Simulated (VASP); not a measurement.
# Al3BAs4 (Pm) in VASP: single point with r2SCAN

Aim: the single point of Al3BAs4 with r2SCAN.

Everything below comes from runs of VASP 6.6.1. Logs are shortened: lines on timing, memory, paths and dates and some standing lists are left out, and cuts for length are marked.

**1. The cell of the first run**

It takes space group Pm (No. 6, monoclinic). Conventional cell: a = 6.366 Å, b = 3.828 Å, c = 6.726 Å, α = 90.00°, β = 90.01°, γ = 90.00°. Al (site symmetry m) has 4 As at 2.43 to 2.54 Å within 3.2 Å. Within 3.2 Å of Al (site symmetry m) lie 4 As at 2.40 to 2.49 Å. Al (site symmetry m) has 4 As at 2.39 to 2.45 Å within 3.2 Å. Within 2.8 Å of B (site symmetry m) lie 4 As at 2.12 to 2.26 Å. Within 2.8 Å of As (site symmetry m) lie 1 B at 2.12 Å and 3 Al at 2.42 Å. Within 3.2 Å of As (site symmetry m) lie 4 Al at 2.39 to 2.43 Å. Within 3.0 Å of As (site symmetry m) lie 2 B at 2.26 Å and 2 Al at 2.49 to 2.54 Å. As (site symmetry m) has 1 B at 2.12 Å and 3 Al at 2.45 Å within 2.8 Å.

**2. Single point, r2SCAN**

File POSCAR:

```
Al3BAs4
1.0
    6.3656815197      0.0000000000      0.0014714380
    0.0000000000      3.8280752304      0.0000000000
   -0.0026607396      0.0000000000      6.7258920101
Al B As
3 1 4
Direct
    0.4947579213      0.5000000000      0.1692823020
   -0.0003929544      0.5000000000      0.8208745626
   -0.0038231161      0.0000000000      0.3435456366
    0.4960992305      0.0000000000      0.6632717080
    0.1637177265      0.0000000000      0.6657887372
    0.1126171040      0.5000000000      0.1612424304
    0.6082804667      0.5000000000      0.8075063152
    0.6123426213      0.0000000000      0.3684893080
```

File INCAR.step1:

```
PREC     = Accurate       # precision mode
ENCUT    = 520            # plane-wave cutoff, eV
ISMEAR   = 0              # smearing method
SIGMA    = 0.02           # smearing width, eV
LREAL    = False          # projectors in reciprocal space
LASPH    = True           # aspherical terms in the spheres
NELM     = 100            # most SCF steps
NBANDS   = 26             # bands
GGA      = PE             # functional
ALGO     = Normal         # electronic algorithm
EDIFF    = 1E-4           # SCF threshold, eV
LWAVE    = True           # write WAVECAR
LCHARG   = False          # write CHGCAR
```

File INCAR.step2:

```
PREC     = Accurate       # precision mode
ENCUT    = 520            # plane-wave cutoff, eV
EDIFF    = 1E-6           # SCF threshold, eV
ISMEAR   = 0              # smearing method
SIGMA    = 0.02           # smearing width, eV
LREAL    = False          # projectors in reciprocal space
LASPH    = True           # aspherical terms in the spheres
NELM     = 100            # most SCF steps
ALGO     = Normal         # electronic algorithm
ISIF     = 2              # what is computed and relaxed
LWAVE    = False          # write WAVECAR
LCHARG   = False          # write CHGCAR
METAGGA  = R2SCAN         # meta-GGA
LMIXTAU  = True         
NBANDS   = 26             # bands
ISTART   = 1
```

File KPOINTS:

```
regular mesh
0
Gamma
  4 8 4
```

Potentials or basis: VASP PAW PBE potentials, release 64 (Al, B, As).

On the command line:

```bash
cat potpaw_PBE.64/Al/POTCAR potpaw_PBE.64/B/POTCAR potpaw_PBE.64/As/POTCAR > POTCAR
cp INCAR.step1 INCAR
mpirun -np 1 vasp_std > vasp.out
cp INCAR.step2 INCAR
mpirun -np 1 vasp_std > vasp.out
```

OUTCAR:

```text
PREC = Accurate
   ENCUT = 520
   EDIFF = 1E-6
   ISMEAR = 0
   LREAL = False
   LASPH = True
   NELM = 100
   ISIF = 2
   METAGGA = R2SCAN
   ISTART = 1

 ion  position               nearest neighbor table
   1  0.495  0.500  0.169-   6 2.43   8 2.45   8 2.45   7 2.54
   2  1.000  0.500  0.821-   6 2.40   5 2.42   5 2.42   7 2.49
   3  0.996  0.000  0.344-   6 2.39   6 2.39   5 2.42   8 2.45
   4  0.496  0.000  0.663-   5 2.12   8 2.12   7 2.26   7 2.26
   5  0.164  0.000  0.666-   4 2.12   3 2.42   2 2.42   2 2.42
   6  0.113  0.500  0.161-   3 2.39   3 2.39   2 2.40   1 2.43
   7  0.608  0.500  0.808-   4 2.26   4 2.26   2 2.49   1 2.54
   8  0.612  0.000  0.368-   4 2.12   3 2.45   1 2.45   1 2.45

  LATTYP: Found a simple monoclinic cell.
 ALAT       =     6.3656816898
 B/A-ratio  =     0.6013613965
 C/A-ratio  =     1.0565863743
 COS(beta)  =    -0.0001644448

  Lattice vectors:

 A1 = (   6.3656815197,   0.0000000000,   0.0014714380)
 A2 = (   0.0000000000,   3.8280752304,   0.0000000000)
 A3 = (  -0.0026607396,   0.0000000000,   6.7258920101)

Analysis of symmetry for initial positions (statically):
=====================================================================
 Subroutine PRICEL returns:
 Original cell was already a primitive cell.

 Routine SETGRP: Setting up the symmetry group for a
 simple monoclinic supercell.

 Subroutine GETGRP returns: Found  2 space group operations
 (whereof  2 operations were pure point group operations)
 out of a pool of  4 trial point group operations.

The static configuration has the point symmetry C_1h.

Analysis of symmetry for dynamics (positions and initial velocities):
=====================================================================
 Subroutine PRICEL returns:
 Original cell was already a primitive cell.

 Routine SETGRP: Setting up the symmetry group for a
 simple monoclinic supercell.

 Subroutine GETGRP returns: Found  2 space group operations
 (whereof  2 operations were pure point group operations)
 out of a pool of  4 trial point group operations.

The dynamic configuration has the point symmetry C_1h.

 Subroutine INISYM returns: Found  2 space group operations
 (whereof  2 operations are pure point group operations),
 and found     1 'primitive' translations

----------------------------------------------------------------------------------------

                                     Primitive cell

  volume of cell :     163.8986

  direct lattice vectors                    reciprocal lattice vectors
     6.365681520  0.000000000  0.001471438     0.157092356  0.000000000  0.000062145
     0.000000000  3.828075230  0.000000000     0.000000000  0.261227886  0.000000000
    -0.002660740  0.000000000  6.725892010    -0.000034367  0.000000000  0.148679150

  length of vectors
     6.365681690  3.828075230  6.725892536     0.157092368  0.261227886  0.148679154

  position of ions in fractional coordinates (direct lattice)
     0.494757921  0.500000000  0.169282302
     0.999607046  0.500000000  0.820874563
     0.996176884  0.000000000  0.343545637
     0.496099231  0.000000000  0.663271708
     0.163717727  0.000000000  0.665788737
     0.112617104  0.500000000  0.161242430
     0.608280467  0.500000000  0.807506315
     0.612342621  0.000000000  0.368489308

  ion indices of the primitive-cell ions
   primitive index   ion index
                 1           1
                 2           2
                 3           3
                 4           4
                 5           5
                 6           6
                 7           7
                 8           8

----------------------------------------------------------------------------------------

 KPOINTS: regular mesh

Automatic generation of k-mesh.
 Grid dimensions read from file:
 generate k-points for:    4    8    4

 Generating k-lattice:

  Cartesian coordinates                     Fractional coordinates (reciprocal lattice)
     0.039273089  0.000000000  0.000015536     0.250000000  0.000000000 -0.000000000
     0.000000000  0.032653486  0.000000000     0.000000000  0.125000000  0.000000000
    -0.000008592  0.000000000  0.037169788     0.000000000  0.000000000  0.250000000

  Length of vectors
     0.039273092  0.032653486  0.037169789

  Shift w.r.t. Gamma in fractional coordinates (k-lattice)
     0.000000000  0.000000000  0.000000000

 Subroutine IBZKPT returns following result:
 ===========================================

 Found     50 irreducible k-points:

 Following reciprocal coordinates:
            Coordinates               Weight
  0.000000  0.000000  0.000000      1.000000
  0.250000  0.000000 -0.000000      2.000000
  0.500000  0.000000 -0.000000      1.000000
  0.000000  0.125000  0.000000      2.000000
  0.250000  0.125000 -0.000000      4.000000
  0.500000  0.125000 -0.000000      2.000000
[... 16 lines left out ...]
 -0.250000  0.125000  0.250000      4.000000
 -0.000000  0.250000  0.250000      4.000000
 [... further k-points ...]
   k-points           NKPTS =     50   k-points in BZ     NKDIM =     50   number of bands    NBANDS=     26
   number of dos      NEDOS =    301   number of ions     NIONS =      8
   total plane-waves  NPLWV =  67200
   dimension x,y,z NGX =    48 NGY =   28 NGZ =   50
   dimension x,y,z NGXF=    96 NGYF=   56 NGZF=  100
   ions per type =               3   1   4
   NGX,Y,Z   is equivalent  to a cutoff of  12.54, 12.16, 12.36 a.u.
   NGXF,Y,Z  is equivalent  to a cutoff of  25.07, 24.32, 24.72 a.u.
 SYSTEM =  unknown system
   PREC   = accura    normal or accurate (medium, high low for compatibility)
   ISTART =      1    job   : 0-new  1-cont  2-samecut
   ICHARG =      0    charge: 1-file 2-atom 10-const
   ISPIN  =      1    spin polarized calculation?
   LNONCOLLINEAR =      F non collinear calculations
   LSORBIT =      F    spin-orbit coupling
   LASPH  =      T    aspherical Exc in radial PAW
   ENCUT  =  520.0 eV  38.22 Ry    6.18 a.u.  11.84  7.12 12.51*2*pi/ulx,y,z
   NELM   =    100;   NELMIN=  2; NELMDL=  0     # of ELM steps
   EDIFF  = 0.1E-05   stopping-criterion for ELM
   LREAL  =      F    real-space projection
   EDIFFG = 0.1E-04   stopping-criterion for IOM
   NSW    =      0    number of steps for IOM
   IBRION =     -1    ionic relax: 0-MD 1-quasi-New 2-CG
   NFREE  =      0    steps in history (QN), initial steepest desc. (CG)
   ISIF   =      2    stress and relaxation
   ISYM   =      2    0-nonsym 1-usesym 2-fastsym
   POTIM  = 0.5000    time-step for ionic-motion
   TEBEG  =    0.0;   TEEND  =   0.0 temperature during run
   PSTRESS=    0.0 pullay stress
   NELECT =      32.0000    total number of electrons
   NUPDOWN=      -1.0000    fix difference up-down
   EMIN   =  10.00;   EMAX   =-10.00  energy-range for DOS
   EFERMI =   0.00;   METHOD = LEGACY
   ISMEAR =     0;   SIGMA  =   0.02  broadening in eV -4-tet -1-fermi 0-gaus
   EFERMI_NEDOS =   21; number of points for ismear=-14 and -15
   IALGO  =     38    algorithm
   IMIX   =      4    mixing-type and parameters
     AMIX     =   0.40;   BMIX     =  1.00
     AMIX_MAG =   1.60;   BMIX_MAG =  1.00
  volume/ion in A,a.u.               =      20.49       138.26
  Fermi-wavevector in a.u.,A,eV,Ry     =   0.949729  1.794728 12.272255  0.901985
  Thomas-Fermi vector in A             =   2.078039
   LORBIT       =      0    0 simple, 1 ext, 2 COOP (PROOUT), +10 PAW based schemes
   METAGGA = R2SCAN    functional components
   LHFCALC =     F    Hartree Fock is set to
   AEXX    =    0.0000 exact exchange contribution
   IVDW    =     0    specifies the selected vdW correction
   LEPSILON=     F    determine dielectric tensor
   LRPA    =     F    only Hartree local field effects (RPA)
 non-spin polarized calculation
 Gauss-broadening in eV      SIGMA  =   0.02
  energy-cutoff  :      520.00
  volume of cell :      163.90
 maximum number of plane-waves:      4440
   NGX = 23   NGY = 15   NGZ = 25

 number of electron      32.0000001 magnetization

 Free energy of the ion-electron system (eV)
  ---------------------------------------------------
  ext. energy  EPLUGINS =         0.00000000
  ---------------------------------------------------
  free energy    TOTEN  =       -89.13359613 eV

  energy without entropy =      -89.13359613  energy(sigma->0) =      -89.13359613

 E-fermi :   4.5574     XC(G=0):  -9.7464

 val. band max:        4.4693615585   @ k =   0.0000   0.0000   0.0000
 cond. band min:       5.3343437596   @ k =   0.0000   0.0000   0.0000
 fundamental gap:      0.8649822011
 Fermi energy:         4.5573919405

 k-point     1 :       0.0000    0.0000    0.0000
  band No.  band energies     occupation
      1      -9.0978      2.00000
      2      -7.2873      2.00000
      3      -7.1370      2.00000
      4      -6.4751      2.00000
      5      -2.7749      2.00000
      6      -2.0029      2.00000
[... 18 lines left out ...]
     25       9.3084      0.00000
     26      10.2335      0.00000

 k-point     2 :       0.2500    0.0000   -0.0000
  band No.  band energies     occupation
      1      -8.9418      2.00000
      2      -7.6119      2.00000
      3      -7.0644      2.00000
      4      -6.5580      2.00000
      5      -2.6404      2.00000
      6      -1.6766      2.00000
[... 18 lines left out ...]
     25       9.4172      0.00000
     26       9.7643      0.00000

 k-point     3 :       0.5000    0.0000   -0.0000
  band No.  band energies     occupation
      1      -8.6752      2.00000
      2      -8.0421      2.00000
      3      -6.8893      2.00000
      4      -6.7224      2.00000
      5      -2.6848      2.00000
      6      -1.8846      2.00000
[... 572 lines left out ...]
 k-point    23 :      -0.2500    0.1250    0.2500
  band No.  band energies     occupation
      1      -8.7011      2.00000
      2      -7.5621      2.00000
      3      -7.1439      2.00000
      4      -6.6057      2.00000
      5      -2.4320      2.00000
      6      -1.3590      2.00000
[... 18 lines left out ...]
     25       9.7454      0.00000
     26      10.1762      0.00000

 k-point    24 :      -0.0000    0.2500    0.2500
  band No.  band energies     occupation
      1      -8.5081      2.00000
      2      -7.2840      2.00000
      3      -6.7319      2.00000
      4      -6.3936      2.00000
      5      -2.6912      2.00000
      6      -1.3778      2.00000
[... 18 lines left out ...]
     25      10.0581      0.00000
     26      10.6676      0.00000

 [... further k-points ...]
[... 5 lines left out ...]
  --------------------------------------------------------------------------------------
  -------------------------------------------------------------------------------------
  Total       -0.0146026     -0.0015406     -0.0094612      0.0000000      0.0000000     -0.0059162
  in kB       -0.1427465     -0.0150604     -0.0924871      0.0000000      0.0000000     -0.0578336
  external PRESSURE =      -0.0834313 kB  Pullay stress =       0.0000000 kB

 VOLUME and BASIS-vectors are now :
 -----------------------------------------------------------------------------
  energy-cutoff  :      520.00
  volume of cell :      163.90
      direct lattice vectors                 reciprocal lattice vectors
     6.365681520  0.000000000  0.001471438     0.157092356  0.000000000  0.000062145
     0.000000000  3.828075230  0.000000000     0.000000000  0.261227886  0.000000000
    -0.002660740  0.000000000  6.725892010    -0.000034367  0.000000000  0.148679150

 POSITION                                       TOTAL-FORCE (eV/Angst)
 -----------------------------------------------------------------------------------
      3.14902      1.91404      1.13930         0.003742      0.000000     -0.004430
      6.36100      1.91404      5.52258        -0.006497      0.000000     -0.000289
      6.34043      0.00000      2.31212        -0.002847      0.000000      0.001285
      3.15624      0.00000      4.46182         0.005954      0.000000      0.014506
      1.04040      0.00000      4.47826        -0.019783      0.000000     -0.000869
      0.71646      1.91404      1.08466        -0.002228      0.000000     -0.000330
      3.86997      1.91404      5.43210         0.009746      0.000000      0.009560
      3.89700      0.00000      2.47932         0.011914      0.000000     -0.019432
 -----------------------------------------------------------------------------------
    total drift:                               -0.004690     -0.000000      0.000759

  FREE ENERGIE OF THE ION-ELECTRON SYSTEM (eV)
  ---------------------------------------------------
  free  energy   TOTEN  =       -89.1335961307 eV

  energy  without entropy=      -89.1335961307  energy(sigma->0) =      -89.13359613
```

It took 13 min on 1 thread of Intel Xeon 8259CL, shared host; peak memory 0.4 GiB.

What came out:

- Free energy: -89.1336 eV
- Pressure: 0.0 GPa
- Largest force: 0.023 eV/Å
- Band gap on the k mesh: 0.86 eV

Forces in eV/Å, atoms in the order of the input:
```
Al   0.004  0.000 -0.004
Al  -0.006  0.000  0.000
Al  -0.003  0.000  0.001
B    0.006  0.000  0.015
As  -0.020  0.000 -0.001
As  -0.002  0.000  0.000
As   0.010  0.000  0.010
As   0.012  0.000 -0.019
```

Levels at points of the mesh, in eV from the valence-band top:
```tsv
k point	band 12	band 13	band 14	band 15	band 16	band 17	band 18	band 19	band 20	band 21
(0.00, 0.00, 0.00)	-1.53	-0.96	-0.53	-0.19	0.00	0.86	2.06	2.64	3.20	3.59
(0.50, 0.00, 0.00)	-1.87	-1.23	-0.78	-0.74	-0.50	0.95	1.97	2.62	3.05	3.24
(0.00, 0.50, 0.00)	-4.11	-2.73	-2.72	-2.38	-2.27	2.34	2.47	4.14	4.71	4.74
(0.50, 0.50, 0.00)	-3.38	-3.04	-1.93	-1.86	-1.75	2.14	2.96	3.06	3.24	4.53
(0.00, 0.00, 0.50)	-1.83	-1.39	-1.35	-0.79	-0.43	1.48	2.61	3.22	3.89	4.06
(0.50, 0.00, 0.50)	-2.38	-2.22	-1.38	-1.30	-1.06	1.44	2.58	3.08	3.26	4.21
(0.00, 0.50, 0.50)	-3.02	-2.57	-2.54	-1.37	-1.30	1.48	1.55	3.11	3.15	3.72
(0.50, 0.50, 0.50)	-2.20	-2.17	-2.11	-2.01	-1.89	1.30	1.88	2.06	2.07	2.94
```

Caveat: the PAW data sets were made with another functional, which shifts forces and pressure a little.
